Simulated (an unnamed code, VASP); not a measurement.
# MoSe2 in two plane-wave programs, part 2 of 2

One calculation is typed for both programs; each brings its own data sets. How far apart do they land? The cell is taken from a series of runs on this material, whose earlier steps may have relaxed, scaled, displaced or heated it; both programs get it as it stands.

VASP 6.6.1 and the unnamed code.

So far: Set-up; VASP: relaxation of cell and atoms, LDA.

### 3. The unnamed code: relaxation of cell and atoms, LDA

Level of this step: the unnamed code beside VASP: Kohn-Sham DFT, plane waves, LDA (unnamed code).

The unnamed code runs on its PAW soft_1 files.

The same cell, functional (in two slightly different forms) and mesh now go to the unnamed code, which takes its cutoff from its data sets.

input.yaml reads:

```yaml
crystal:
  lattice:
    - [3.2482724032, 0.0, 0.0]
    - [-1.6241362016, 2.8130864196, 0.0]
    - [0.0, 0.0, 12.7382594589]
  atoms:
    - { symbol: Mo, position: [0.3333333333, 0.6666666667, 0.25] }
    - { symbol: Mo, position: [0.6666666667, 0.3333333333, 0.75] }
    - { symbol: Se, position: [0.3333333333, 0.6666666667, 0.6198993223] }
    - { symbol: Se, position: [0.6666666667, 0.3333333333, 0.1198993223] }
    - { symbol: Se, position: [0.3333333333, 0.6666666667, 0.8801006777] }
    - { symbol: Se, position: [0.6666666667, 0.3333333333, 0.3801006777] }
kpoints:
  mp_grid: { grid: [9, 9, 2] }
hamiltonian:
  xc: lda
  pseudopotentials: { kind: paw, paw: { folder: soft_1 }, xc_functional: pbe }
scf:
  occupations: { method: fixed }
  lower_state_search: "off"
output:
  forces: true
  stress: true
  eigenvalues: true
relax:
  adjacent_minimum: "off"
  f_tol: 0.001
  max_steps: 60
  cell: { stress_tol: 0.01 }
```

Launch:

```console
$ dft run input.yaml --threads 18 --pin off --max-ram 92160MiB --backend cuda --events-out ev --progress --plain --runs-dir out
```

Numbers of over 12 decimals in the logs are rounded to 6 here.

Log:

```text
Engine: dft, aarch64-unknown-linux-gnu
Pseudopotentials: kind: paw
Pseudopotential: Mo, paw, valence charge 14, recommended cutoff 420 eV (normal), soft_1/Mo.paw
Pseudopotential: Se, paw, valence charge 16, recommended cutoff 420 eV (normal), soft_1/Se.paw
Functional definition: SPW92
  exchange = slater_x
  correlation = pw_c
[...]
Crystal: 6 atoms, lattice volume = 116.398 Å³
Basis set: ecut = 420 eV, 2299 PW (Γ)
Bands: 56, of which v1, the nominal top of the filled ones, is band 46 counted from 1 (45 counted from 0)
Symmetry: 24 space group operations
Space group: P63/mmc (ITA 194), of the structure as read, at distance tolerance 4.9e-5 Å
k-points: 24 of 162
Non-local potential: Mo, projectors of the file, l = 0: 3, l = 1: 2, l = 2: 2, l = 3: 1
Non-local potential: Se, projectors of the file, l = 0: 2, l = 1: 2, l = 2: 3, l = 3: 1
PAW form: soft (Blöchl's): semilocal exchange-correlation on the pseudo side does not see the compensation charge
PAW frozen core: Mo, regenerated for the run's functional, and the local potential with it (the file was generated under x = pbe(κ = 0.804, μ = 0.219515), c = pbe(β = 0.066725))
PAW frozen core: Se, regenerated for the run's functional, and the local potential with it (the file was generated under x = pbe(κ = 0.804, μ = 0.219515), c = pbe(β = 0.066725))
PAW one-centre angular grid: Mo, 590 points (default); XC on 64 Gauss nodes
PAW one-centre angular grid: Se, 590 points (default); XC on 64 Gauss nodes
Initial density: superposition of atomic densities (chi_scale 0.1, normalization cell, long waves kept (reshape's long-wave potential 0.08 eV rms))
Initial wavefunctions: pseudopotential atomic-orbital guess
[...]
Functional: x = slater, c = lda
SCF iter   1: F=—  HF=-31224.855436 eV  |F-HF|=—  |Δ(HF+E_count)|=         —  Δρ=4.40e-2  dr2=5.90e0  ethr=3.10e-3  ⟨swp⟩=4.8  Hψ=4135  notcnv=0  defer=140
preconditioner: auto → Resta (q_TF=auto, 2.623 Å⁻¹)  ε∞=6.4  [insulator: Δε(μ)=0.740 eV  Ē_g=8.921 eV  n_scr=40 (ndim 8)  ℏωp=20.7 eV  f_vac=0.012  ε∞_Penn≈6.4]
SCF iter   2: F=—  HF=-31223.696272 eV  |F-HF|=—  |Δ(HF+E_count)|=    1.16e0  Δρ=2.68e-2  dr2=1.49e0  ethr=3.10e-3  ⟨swp⟩=2.0  Hψ=1818  notcnv=0  defer=128
[...]
SCF iter   9: F=-31223.208167 eV  HF=-31223.208167 eV  |F-HF|=3.28e-9  |Δ(HF+E_count)|=   8.41e-7  Δρ=7.02e-6  dr2=5.88e-8  ethr=1.09e-10  ⟨swp⟩=10.2  Hψ=6848  notcnv=0
SCF 1 converged in 9 iterations: F = -31223.208167 eV  dr2 = 5.88e-8
  greatest PAW one-centre occupation: 1.000 electrons in one spin orbital (limit 2), on the Se atom at site 5 (counted from 0), in its partial waves of l = 2
relax step   1: F+E_penalty+E_count = -31223.20816718 eV  Δ(F+E_penalty+E_count) = +0.000e0 eV  max|allowed force component| = 4.831e-4 eV/Å  Δτ_max = 0.0000 Å  P = -0.004 GPa  Ω = 116.398 Å³  (9 SCF iters, dr2 threshold 1.00e-7 eV, accepted)
[...]
relax step   2: F+E_penalty+E_count = -31223.20816525 eV  Δ(F+E_penalty+E_count) = +1.926e-6 eV  max|allowed force component| = 2.900e-5 eV/Å  Δτ_max = 0.0005 Å  P = +0.008 GPa  Ω = 116.415 Å³  energy of the carried Pulay correction = -2.814e-6 eV  (7 SCF iters, dr2 threshold 2.76e-10 eV, accepted)
[...]
relax step   3: F+E_penalty+E_count = -31223.20816422 eV  Δ(F+E_penalty+E_count) = +1.034e-6 eV  max|allowed force component| = 3.785e-4 eV/Å  Δτ_max = 0.0000 Å  P = -0.002 GPa  Ω = 116.426 Å³  energy of the carried Pulay correction = -4.471e-6 eV  (5 SCF iters, dr2 threshold 4.53e-10 eV, accepted)
[...]
relax step   4: F+E_penalty+E_count = -31223.20816886 eV  Δ(F+E_penalty+E_count) = -4.641e-6 eV  max|allowed force component| = 3.781e-4 eV/Å  Δτ_max = 0.0000 Å  P = -0.002 GPa  Ω = 116.426 Å³  stress off target by 3.52e-3 GPa  SCF on the basis re-selected at this cell (its energy is not comparable with the rows above)  (6 SCF iters)
[...]
SCF converged after 6 iterations
Free energy (F): -31223.208169 eV
Harris-Foulkes:  -31223.208169 eV  (|F-HF|=3.64e-12)
Internal energy: -31223.208169 eV  (E = F + TS)
E sigma→0 (E₀):  -31223.208169 eV
Fermi energy:    12.488546 eV
--- Per-component energies (eV) ---
  E_band       = -1632.808026
  E_kinetic    = 1296.506321
  E_local      = -12411.653257  (includes V_loc(G=0)·N_el)
  E_nonlocal   = -1093.375561
  E_hartree    = 6242.716933
  E_xc         = -693.099213
  E_vxc        = -805.664106  (∫ρ·V_xc dr)
  E_paw        = -14383.422450  (= ΣΔE_a)
  E_vpaw       = -1104.053879  (= ΣTr[D̂ρ^β])
  E_aug_tail   = -0.001424  (compensation charges beyond the density's cutoff)
  E_ewald      = -10190.694589
  E_core_change = 9.815071  (= ΣΔE_core)
  E_smearing   = -0.000000  (= −TS)
  E_closure    = 0.000000  (closes the sum)
  Σ components = -31223.208169   (vs F -31223.208169, Δ=0.00e0)
--- Forces (eV/Å), atoms counted from 1 ---
  atom   1  Mo    -0.00000000    -0.00000000    -0.00000000
  atom   2  Mo     0.00000000     0.00000000     0.00000000
  atom   3  Se    -0.00000000    -0.00000000    -0.00037814
  atom   4  Se    -0.00000000     0.00000000    -0.00037814
  atom   5  Se    -0.00000000    -0.00000000     0.00037814
  atom   6  Se     0.00000000     0.00000000     0.00037814
  max |Σ_I F_I| component: 1.85e-17 eV/Å
--- Stress (GPa, compression-positive) ---
       -0.003517       0.000000      -0.000000
        0.000000      -0.003517       0.000000
       -0.000000       0.000000       0.000640
  P = ⅓ Tr σ = -0.0021 GPa (-0.021 kbar)
--- Band table (eV; the first three rows and the last of 24) ---
  k-point 0: bands = [... 42 lower, 10.9664, 11.2261, 11.7419, 12.4885, 15.0449, 15.0449, 15.1235, 15.1235, ... 6 higher]
  k-point 1: bands = [... 42 lower, 10.9393, 10.9393, 12.3052, 12.3052, 15.0638, 15.0638, 15.0638, 15.0638, ... 6 higher]
  k-point 2: bands = [... 42 lower, 10.9361, 11.2735, 11.9198, 12.1809, 14.6284, 14.6685, 14.7675, 14.8789, ... 6 higher]
  k-point 23: bands = [... 42 lower, 9.8365, 9.8365, 12.0199, 12.0199, 13.6887, 13.6887, 14.5496, 14.5496, ... 6 higher]
--- Relaxed structure (3 steps of the walk, 3 accepted, 1 SCFs on fresh bases) ---
  F+E_penalty+E_count = -31223.20816886 eV   max|allowed force component| = 3.781e-4 eV/Å   (the final SCF, on the basis selected at the relaxed cell)
  cell:  # Å, volume = 116.4256 Å³
    - [3.248158, 0.0, 0.0]
    - [-1.624079, 2.812987, 0.0]
    - [0.0, 0.0, 12.742179]
  atoms:
    - { symbol: Mo, position: [0.333333, 0.666667, 0.25] }
    - { symbol: Mo, position: [0.666667, 0.333333, 0.750000] }
    - { symbol: Se, position: [0.333333, 0.666667, 0.619937] }
    - { symbol: Se, position: [0.666667, 0.333333, 0.119937] }
    - { symbol: Se, position: [0.333333, 0.666667, 0.880063] }
    - { symbol: Se, position: [0.666667, 0.333333, 0.380063] }
```

Run time: 3.2 s. Hardware: 1 × NVIDIA GB200 with 18 threads of Arm Neoverse V2, shared host; peak memory 1.2 GiB.

### 4. Differences

Known differences besides the potentials themselves: the two LDA forms differ slightly; fixed occupations in the unnamed code, narrow Gaussian smearing in VASP; the data sets hold 92 valence electrons in the unnamed code (on its PAW soft_1 files) and 52 in VASP; the cutoff is 420 eV in the unnamed code and 500 eV in VASP; VASP's log shows a relativistic correction to its local exchange, the unnamed code's none; the unnamed code adds a Pulay correction to the stress that steers its cell, VASP none. Total energies have different zeros and are not compared.

Both answers:

```
                                         quantity  unnamed   VASP  difference
                                      volume (Å³)  116.43  116.79     -0.31 %
edge a after relaxation, in the typed setting (Å)   3.248   3.252     -0.10 %
edge c after relaxation, in the typed setting (Å)  12.742  12.756     -0.11 %
```

### 5. What came out

```yaml
difference_in_volume_relaxation_of_cell_and_atoms_lda: -0.31 %
```

**Reading.** The difference in volume is -0.31 % (relaxation of cell and atoms, LDA), within the 1.2 % picked in this series as the mark of a large difference, as far as the stopping tolerances let one tell. The data sets hold unlike numbers of valence electrons (92 in the unnamed code and 52 in VASP), so part of the differences may come from the potentials. Such differences can come from data sets, numerical settings and the points named under the comparisons, not from the functional's error against experiment.

[Lines on the potential files, build, host, timing and source positions are cut from VASP's logs without a mark.]

[Logs are printed without paths, hosts, clocks, repeated set-up lines and the standing remarks that a program may print on its own settings, such as how far it seeks lower states.]

[Hosts, paths, dates, database ids (printed as entryN), source tags and the programs' standing remarks are cut or masked in the printed files.]

[VASP runs that did not converge can be left out without a line of their own.]
